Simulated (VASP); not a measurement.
# PbS with r2SCAN: from relaxation to properties, part 3 of 5

What structure does PbS take at this level, and what are its properties? The start is a computed cell from the Materials Project.

VASP 6.6.1, plane waves and PAW; the level of theory is named at each step.

So far, gap on the k-mesh (eV): step 2 (full relaxation (r2SCAN)) 0.701; step 3 (single point with fields (r2SCAN)) 0.701. The relaxed cell has a, b, c = 8.432, 4.222, 5.990 Å (conventional setting).

## (4) Bands along the symmetry lines (r2SCAN)

Level of this step: r2SCAN; plane waves and PAW (Pb_d, S) (VASP).

The mesh alone shows little of the dispersion and can miss band extrema, so KPOINTS_OPT adds a path through the symmetry points after the self-consistent cycle.

INCAR

```
SYSTEM = PbS
PREC = Accurate
ENCUT = 400
EDIFF = 1E-06
NELM = 100
ISMEAR = 0
SIGMA = 0.05
LREAL = .FALSE.
ALGO = Normal
METAGGA = R2SCAN
LASPH = .TRUE.
NBANDS = 61
LORBIT = 11
LWAVE = .FALSE.
LCHARG = .FALSE.
KPAR = 4
```

POSCAR

```
PbS
1.0
    8.4317195005      0.0000000000      0.0000000000
    0.0000000000      4.2223941724      0.0000000000
    0.0000000000      0.0000000000      5.9900635911
Pb S
4 4
Direct
    0.1238985328      0.7500000000      0.7500778889
    0.6238985328      0.7500000000      0.7499221111
    0.8761014672      0.2500000000      0.2499221111
    0.3761014672      0.2500000000      0.2500778889
    0.8747798565      0.2500000000      0.7508476939
    0.3747798565      0.2500000000      0.7491523061
    0.1252201435      0.7500000000      0.2491523061
    0.6252201435      0.7500000000      0.2508476939
```

KPOINTS

```
Automatic mesh
0
Gamma
3 5 4
0 0 0
```

KPOINTS_OPT

```
Line mode
12
Line-mode
Reciprocal
  0.00000000   0.00000000   0.00000000 GAMMA
  0.00000000   0.50000000   0.00000000 X

  0.00000000   0.50000000   0.00000000 X
  0.00000000   0.50000000   0.50000000 S

  0.00000000   0.50000000   0.50000000 S
  0.00000000   0.00000000   0.50000000 Y

  0.00000000   0.00000000   0.50000000 Y
  0.00000000   0.00000000   0.00000000 GAMMA

  0.00000000   0.00000000   0.00000000 GAMMA
  0.50000000   0.00000000   0.00000000 Z

  0.50000000   0.00000000   0.00000000 Z
  0.50000000   0.50000000   0.00000000 U

  0.50000000   0.50000000   0.00000000 U
  0.50000000   0.50000000   0.50000000 R

  0.50000000   0.50000000   0.50000000 R
  0.50000000   0.00000000   0.50000000 T

  0.50000000   0.00000000   0.50000000 T
  0.50000000   0.00000000   0.00000000 Z

  0.00000000   0.00000000   0.50000000 Y
  0.50000000   0.00000000   0.50000000 T

  0.50000000   0.50000000   0.00000000 U
  0.00000000   0.50000000   0.00000000 X

  0.00000000   0.50000000   0.50000000 S
  0.50000000   0.50000000   0.50000000 R
```

PAW data sets: Pb_d and S (PBE family, release 64).

Command:

```console
mpirun -np 4 vasp_std
```

The program printed:

```text
[banner, memory and clock lines left out]
running    4 mpi-ranks, on    1 nodes
 distrk:  each k-point on    1 cores,    4 groups
 distr:  one band on    1 cores,    1 groups

 POSCAR found type information on POSCAR PbS
 POSCAR found :  2 types and       8 ions
 [... a notice as in an earlier step ...]

 LDA part: xc-table for (None), standard interpolation
 POSCAR, INCAR and KPOINTS ok, starting setup
 FFT: planning ... GRIDC
 FFT: planning ... GRID_SOFT
 FFT: planning ... GRID
 WAVECAR not read
 entering main loop
       N       E                     dE             d eps       ncg     rms          rms(c)
DAV:   1     0.636442315908E+03    0.63644E+03   -0.31060E+04  2196   0.120E+03
DAV:   2    -0.161943749366E+03   -0.79839E+03   -0.75521E+03  2244   0.363E+02
DAV:   3    -0.275290581104E+03   -0.11335E+03   -0.10650E+03  2728   0.166E+02
DAV:   4    -0.282506173104E+03   -0.72156E+01   -0.71311E+01  2752   0.423E+01
DAV:   5    -0.282819848938E+03   -0.31368E+00   -0.31345E+00  2840   0.851E+00    0.943E+00
DAV:   6    -0.262368341001E+03    0.20452E+02   -0.82091E+00  2936   0.273E+01    0.735E+00
DAV:   7    -0.262366618523E+03    0.17225E-02   -0.13175E+00  2520   0.525E+00    0.421E+00
DAV:   8    -0.262425383921E+03   -0.58765E-01   -0.76628E-02  2763   0.234E+00    0.124E+00
DAV:   9    -0.262434747753E+03   -0.93638E-02   -0.19144E-02  2688   0.780E-01    0.441E-01
DAV:  10    -0.262434353670E+03    0.39408E-03   -0.40241E-03  2959   0.543E-01    0.204E-01
DAV:  11    -0.262435376997E+03   -0.10233E-02   -0.16957E-03  2376   0.226E-01    0.234E-01
DAV:  12    -0.262435066397E+03    0.31060E-03   -0.84550E-04  2769   0.257E-01    0.312E-02
DAV:  13    -0.262435058537E+03    0.78599E-05   -0.85713E-05  2904   0.596E-02    0.154E-02
DAV:  14    -0.262435057835E+03    0.70173E-06   -0.31474E-06  2163   0.954E-03
   1 F= -.26243506E+03 E0= -.26243506E+03  d E =-.155669E-10
 Start KPOINTS_OPT (optional k-point list driver)
k-point batch [1-18\144]
       N       E                     dE             ncg
DAV:   1     0.759006486323E+04   -0.14829E+05     2196
DAV:   2    -0.681570383031E+04   -0.14406E+05     2228
DAV:   3    -0.883752895467E+04   -0.20218E+04     2731
DAV:   4    -0.896167035745E+04   -0.12414E+03     2696
DAV:   5    -0.896729368048E+04   -0.56233E+01     2768
DAV:   6    -0.896754740318E+04   -0.25372E+00     3118
DAV:   7    -0.896755039027E+04   -0.29871E-02     3128
DAV:   8    -0.896755046075E+04   -0.70476E-04     3036
DAV:   9    -0.896755046248E+04   -0.17364E-05     1886
DAV:  10    -0.896755046273E+04   -0.24226E-06     1440
[...]
k-point batch [127-144\144]
       N       E                     dE             ncg
DAV:   1     0.757954049203E+04   -0.28467E+05     2196
DAV:   2    -0.671848855638E+04   -0.14298E+05     2228
DAV:   3    -0.875542650723E+04   -0.20369E+04     2752
DAV:   4    -0.888603353243E+04   -0.13061E+03     2608
DAV:   5    -0.889187787810E+04   -0.58443E+01     2803
DAV:   6    -0.889216256940E+04   -0.28469E+00     3073
DAV:   7    -0.889216742453E+04   -0.48551E-02     3083
DAV:   8    -0.889216751233E+04   -0.87798E-04     3002
DAV:   9    -0.889216751379E+04   -0.14615E-05     1875
DAV:  10    -0.889216751401E+04   -0.22502E-06     1520
```

Elapsed: 8 min, on 4 MPI ranks of Intel Xeon 6975P-C (Granite Rapids), shared host; peak memory 1.5 GiB.

Parts of OUTCAR (step 4):

```text
 Found     18 irreducible k-points:

   k-points           NKPTS =     18   k-points in BZ     NKDIM =     18   number of bands    NBANDS=     61

   NELECT =      80.0000    total number of electrons

 E-fermi :   5.6043

 k-point     1 :       0.0000    0.0000    0.0000
  band No.  band energies     occupation
    ...
     36       3.2184      2.00000
     37       3.4677      2.00000
     38       3.4802      2.00000
     39       4.6205      2.00000
     40       4.6423      2.00000
     41       7.1200      0.00000
     42       7.1267      0.00000
     43       8.1020      0.00000
     44       8.1041      0.00000
     45       9.6677      0.00000
    ...

 k-point     2 :       0.3333    0.0000    0.0000
  band No.  band energies     occupation
    ...
     36       3.3375      2.00000
     37       3.5070      2.00000
     38       3.6246      2.00000
     39       3.7112      2.00000
     40       4.6479      2.00000
     41       7.5109      0.00000
     42       8.3484      0.00000
     43       8.4052      0.00000
     44       9.0880      0.00000
     45       9.4069      0.00000
    ...

  Total        0.0233390     -0.0515629     -0.0398556      0.0000000      0.0000000      0.0000000
  in kB        0.1753423     -0.3873839     -0.2994286      0.0000000      0.0000000      0.0000000
  external PRESSURE =      -0.1704901 kB  Pullay stress =       0.0000000 kB

 POSITION                                       TOTAL-FORCE (eV/Angst)
 -----------------------------------------------------------------------------------
      1.04468      3.16680      4.49301         0.010281      0.000000     -0.000502
      5.26054      3.16680      4.49208         0.010281     -0.000000      0.000502
      7.38704      1.05560      1.49705        -0.010281      0.000000      0.000502
      3.17118      1.05560      1.49798        -0.010281      0.000000     -0.000502
      7.37590      1.05560      4.49763         0.001932     -0.000000     -0.005614
      3.16004      1.05560      4.48747         0.001932     -0.000000      0.005614
      1.05582      3.16680      1.49244        -0.001932      0.000000      0.005614
      5.27168      3.16680      1.50259        -0.001932      0.000000     -0.005614
 -----------------------------------------------------------------------------------
    total drift:                               -0.000000      0.000000      0.000000

  FREE ENERGIE OF THE ION-ELECTRON SYSTEM (eV)
  ---------------------------------------------------
  free  energy   TOTEN  =      -262.4350578351 eV

  energy  without entropy=     -262.4350578351  energy(sigma->0) =     -262.43505784

[... 9 parts as in an earlier step ...]

[... 5 further parts left out ...]
```

Within 0.02 Å the cell has space group Pmmn; at a tight tolerance a small distortion makes it Pnma. Spin-orbit coupling is off here; with elements this heavy it splits and shifts levels by tenths of an eV or more.

This step gave:

```
bands                             : 61
Fermi energy                      : 5.604 eV
pressure                          : -0.01705 GPa
least gap on mesh and path        : 0.6945 eV
least direct gap on mesh and path : 0.7013 eV
valence top at k                  : 0, 0.5, 0.5
```

The electronic bands at the labelled points (eV, zero at the valence-band top; v1 is the highest filled band, c1 the lowest empty one):

```csv
point,v4,v3,v2,v1,c1,c2,c3,c4
Γ,-1.93,-1.92,-0.78,-0.76,1.72,1.73,2.70,2.70
0.45 of the way,-2.03,-2.01,-1.94,-1.35,3.27,3.43,3.44,3.81
X,-1.92,-1.92,-0.76,-0.76,1.74,1.74,2.72,2.72
0.55 of the way,-1.86,-1.86,-0.50,-0.50,1.24,1.24,2.45,2.45
S,-1.07,-1.07,0.00,0.00,0.70,0.70,2.24,2.24
0.55 of the way,-1.19,-1.19,-0.99,-0.99,1.76,1.76,2.02,2.02
Y,-1.74,-1.74,-0.01,-0.01,0.69,0.69,2.24,2.24
0.55 of the way,-1.88,-1.50,-0.60,-0.58,1.35,1.36,2.50,2.50
Γ,-1.93,-1.92,-0.78,-0.76,1.72,1.73,2.70,2.70
0.55 of the way,-1.84,-1.75,-1.68,-0.62,1.87,2.69,2.84,3.45
Z,-1.91,-1.91,-1.21,-1.21,2.98,2.98,3.64,3.64
0.45 of the way,-1.52,-1.52,-1.06,-1.06,2.52,2.52,2.59,2.59
U,-2.22,-2.22,-2.22,-2.22,3.75,3.75,3.75,3.75
0.55 of the way,-2.11,-2.11,-2.11,-2.11,3.04,3.04,3.04,3.04
R,-1.03,-1.03,-1.03,-1.03,1.85,1.85,1.85,1.85
0.55 of the way,-0.74,-0.74,-0.73,-0.73,1.68,1.68,1.69,1.69
T,-1.10,-1.10,-1.08,-1.08,1.88,1.88,1.91,1.91
0.55 of the way,-2.03,-2.03,-1.18,-1.18,2.73,2.73,3.24,3.24
Z,-1.91,-1.91,-1.21,-1.21,2.98,2.98,3.64,3.64
jump to Y,-1.74,-1.74,-0.01,-0.01,0.69,0.69,2.24,2.24
0.45 of the way,-1.60,-1.60,-0.40,-0.40,1.10,1.10,2.53,2.53
T,-1.10,-1.10,-1.08,-1.08,1.88,1.88,1.91,1.91
jump to U,-2.22,-2.22,-2.22,-2.22,3.75,3.75,3.75,3.75
0.55 of the way,-2.58,-2.58,-1.07,-1.07,2.15,2.15,3.46,3.46
X,-1.92,-1.92,-0.76,-0.76,1.74,1.74,2.72,2.72
jump to S,-1.07,-1.07,0.00,0.00,0.70,0.70,2.24,2.24
```

Of the projections kept (Pb, S), the largest for each band there; the rest of the weight can lie on other orbitals:

```csv
point,v4,v3,v2,v1,c1,c2,c3,c4
Γ,S 0.92,S 0.92,S 0.62,S 0.62,Pb 0.65,Pb 0.65,Pb 0.93,Pb 0.93
X,S 0.92,S 0.92,S 0.62,S 0.62,Pb 0.65,Pb 0.65,Pb 0.93,Pb 0.93
S,S 0.80,S 0.80,S 0.61,S 0.61,Pb 0.73,Pb 0.73,Pb 1.00,Pb 1.00
Y,S 0.65,S 0.65,S 0.61,S 0.61,Pb 0.73,Pb 0.73,Pb 1.00,Pb 1.00
Γ,S 0.92,S 0.92,S 0.62,S 0.62,Pb 0.65,Pb 0.65,Pb 0.93,Pb 0.93
Z,S 0.92,S 0.92,S 0.76,S 0.76,Pb 0.85,Pb 0.85,Pb 0.96,Pb 0.96
```

The path finds the gap of the mesh within 0.02 eV, so the mesh comes close to both band edges.

## (5) Total and projected DOS (r2SCAN)

Here the states are counted by energy and projected on the atoms. The mesh is finer than in the run before.

Changes to INCAR since step 4:

```diff
@@ -5,3 +5,3 @@
 NELM = 100
-ISMEAR = 0
+ISMEAR = -5
 SIGMA = 0.05
@@ -16 +16,2 @@
 KPAR = 4
+NEDOS = 2001
```

POSCAR is that of step 4.

KPOINTS

```
Automatic mesh
0
Gamma
4 8 6
0 0 0
```

Command:

```console
mpirun -np 4 vasp_std
```

The program printed:

```text
[... set-up lines as in an earlier step ...]
 entering main loop
       N       E                     dE             d eps       ncg     rms          rms(c)
DAV:   1     0.639844875313E+03    0.63984E+03   -0.30997E+04  7328   0.121E+03
DAV:   2    -0.162308866932E+03   -0.80215E+03   -0.75773E+03  7517   0.364E+02
DAV:   3    -0.275413279513E+03   -0.11310E+03   -0.10682E+03  9270   0.166E+02
DAV:   4    -0.282519569570E+03   -0.71063E+01   -0.70254E+01  8984   0.421E+01
DAV:   5    -0.282831462268E+03   -0.31189E+00   -0.31171E+00  9379   0.847E+00    0.935E+00
DAV:   6    -0.262379205641E+03    0.20452E+02   -0.82256E+00  9939   0.273E+01    0.736E+00
DAV:   7    -0.262376066943E+03    0.31387E-02   -0.13003E+00  8288   0.521E+00    0.425E+00
DAV:   8    -0.262435662138E+03   -0.59595E-01   -0.77395E-02  9144   0.237E+00    0.124E+00
DAV:   9    -0.262444904889E+03   -0.92428E-02   -0.19345E-02  8928   0.783E-01    0.433E-01
DAV:  10    -0.262444532268E+03    0.37262E-03   -0.39934E-03  9883   0.533E-01    0.190E-01
DAV:  11    -0.262445579668E+03   -0.10474E-02   -0.18725E-03  8131   0.253E-01    0.256E-01
DAV:  12    -0.262445213186E+03    0.36648E-03   -0.99879E-04  9176   0.277E-01    0.325E-02
DAV:  13    -0.262445205432E+03    0.77546E-05   -0.10002E-04  9640   0.649E-02    0.184E-02
DAV:  14    -0.262445204785E+03    0.64638E-06   -0.34738E-06  7300   0.104E-02
   1 F= -.26244520E+03 E0= -.26244520E+03  d E =0.000000E+00
```

Elapsed: 4.2 min, on 4 MPI ranks; peak memory 2 GiB; 16 min of CPU time.

From OUTCAR (step 5):

```text
   k-points           NKPTS =     60   k-points in BZ     NKDIM =     60   number of bands    NBANDS=     61

   NELECT =      80.0000    total number of electrons

 E-fermi :   5.4067

 k-point     1 :       0.0000    0.0000    0.0000
  band No.  band energies     occupation
    ...
     36       3.2182      2.00000
     37       3.4677      2.00000
     38       3.4801      2.00000
     39       4.6203      2.00000
     40       4.6420      2.00000
     41       7.1202      0.00000
     42       7.1268      0.00000
     43       8.1025      0.00000
     44       8.1045      0.00000
     45       9.6676      0.00000
    ...

  Total        0.2011626      0.1162399     -0.4369596      0.0000000     -0.0000000      0.0000000
  in kB        1.5113029      0.8732918     -3.2828079      0.0000000     -0.0000000      0.0000000
  external PRESSURE =      -0.2994044 kB  Pullay stress =       0.0000000 kB

 POSITION                                       TOTAL-FORCE (eV/Angst)
 -----------------------------------------------------------------------------------
      1.04468      3.16680      4.49301         0.010780     -0.000000     -0.000623
      5.26054      3.16680      4.49208         0.010780     -0.000000      0.000623
      7.38704      1.05560      1.49705        -0.010780     -0.000000      0.000623
      3.17118      1.05560      1.49798        -0.010780      0.000000     -0.000623
      7.37590      1.05560      4.49763         0.002028     -0.000000     -0.005461
      3.16004      1.05560      4.48747         0.002028      0.000000      0.005461
      1.05582      3.16680      1.49244        -0.002028     -0.000000      0.005461
      5.27168      3.16680      1.50259        -0.002028      0.000000     -0.005461
 -----------------------------------------------------------------------------------
    total drift:                               -0.000000      0.000000      0.000000

  FREE ENERGIE OF THE ION-ELECTRON SYSTEM (eV)
  ---------------------------------------------------
  free  energy   TOTEN  =      -262.4452047852 eV

  energy  without entropy=     -262.4452047852  energy(sigma->0) =     -262.44520479

[... 7 parts as in an earlier step ...]

[... 9 further parts left out ...]
```

Numbers from this step:

* irreducible k-points: 60
* free energy (TOTEN): -262.4452 eV
* Fermi energy: 5.407 eV
* pressure: -0.02994 GPa
* gap on the k-mesh: 0.6944 eV
* least direct gap on the k-mesh: 0.7011 eV

The density of states has structure finer than the step of the table below, so its rows give means over 1 eV, whole bins alone (the curve runs from -12.0 to 2.42 eV). Peaks (eV: height): total -8.2: 8.54, -2.3: 9.70, -1.1: 7.59; S p -2.3: 4.00, -1.1: 3.16; Pb p -3.1: 0.707; Pb s -8.2: 4.96, -1.1: 1.02; S s -7.8: 0.388, -1.1: 0.0523, 2.3: 0.266.

States under -12.0 eV and over 2.4 eV are left out. Table of density of states by energy, zero at the valence-band top; means over each step; values in states/eV/cell:

| energy (eV) | total | S p | Pb p | Pb s | S s |
| --- | --- | --- | --- | --- | --- |
| -10 | 0 | 0 | 0 | 0 | 0 |
| -9 | 1.28 | 0.0792 | 0.00243 | 0.715 | 0.0237 |
| -8 | 5.84 | 0.284 | 0.0152 | 3.36 | 0.310 |
| -7 | 0.839 | 0.0333 | 0.00251 | 0.442 | 0.139 |
| -6 | 0.0314 | 6.4e-4 | 1.7e-5 | 0.0167 | 0.00732 |
| -5 | 0.815 | 0.219 | 0.105 | 0.0104 | 9.1e-4 |
| -4 | 4.24 | 1.30 | 0.489 | 0.0540 | 0.0125 |
| -3 | 7.16 | 2.64 | 0.651 | 0.106 | 0.0255 |
| -2 | 6.78 | 2.88 | 0.357 | 0.252 | 0.0291 |
| -1 | 4.84 | 1.93 | 0.190 | 0.681 | 0.0354 |
| 0 | 0.117 | 0.0442 | 0.00418 | 0.0240 | 7.0e-4 |
| 1 | 0.444 | 0.0263 | 0.124 | 0.00365 | 0.0351 |

The gap on this mesh is 0.69 eV. In the top eV of the valence band the largest shares in the PAW spheres are S p 39 % and Pb s 17 %; in the lowest eV of the conduction band, Pb p 29 %, S s 8 % and S p 6 %. The rest lies in smaller channels or between the spheres.

(Continued in part 4 of 5.)

[Lines on the potential files, build, host, timing and source positions are cut from VASP's logs without a mark.]

[Logs are printed without paths, hosts, clocks, repeated set-up lines and the standing remarks that a program may print on its own settings, such as how far it seeks lower states.]

[Hosts, paths, dates, database ids (printed as entryN), source tags and the programs' standing remarks are cut or masked in the printed files.]

[A measured line is paired with the nearest computed mode of its activity, which favours agreement.]

[In band tables of VASP the shares of atoms and orbitals are scaled to a sum of 1 inside the atoms' spheres.]
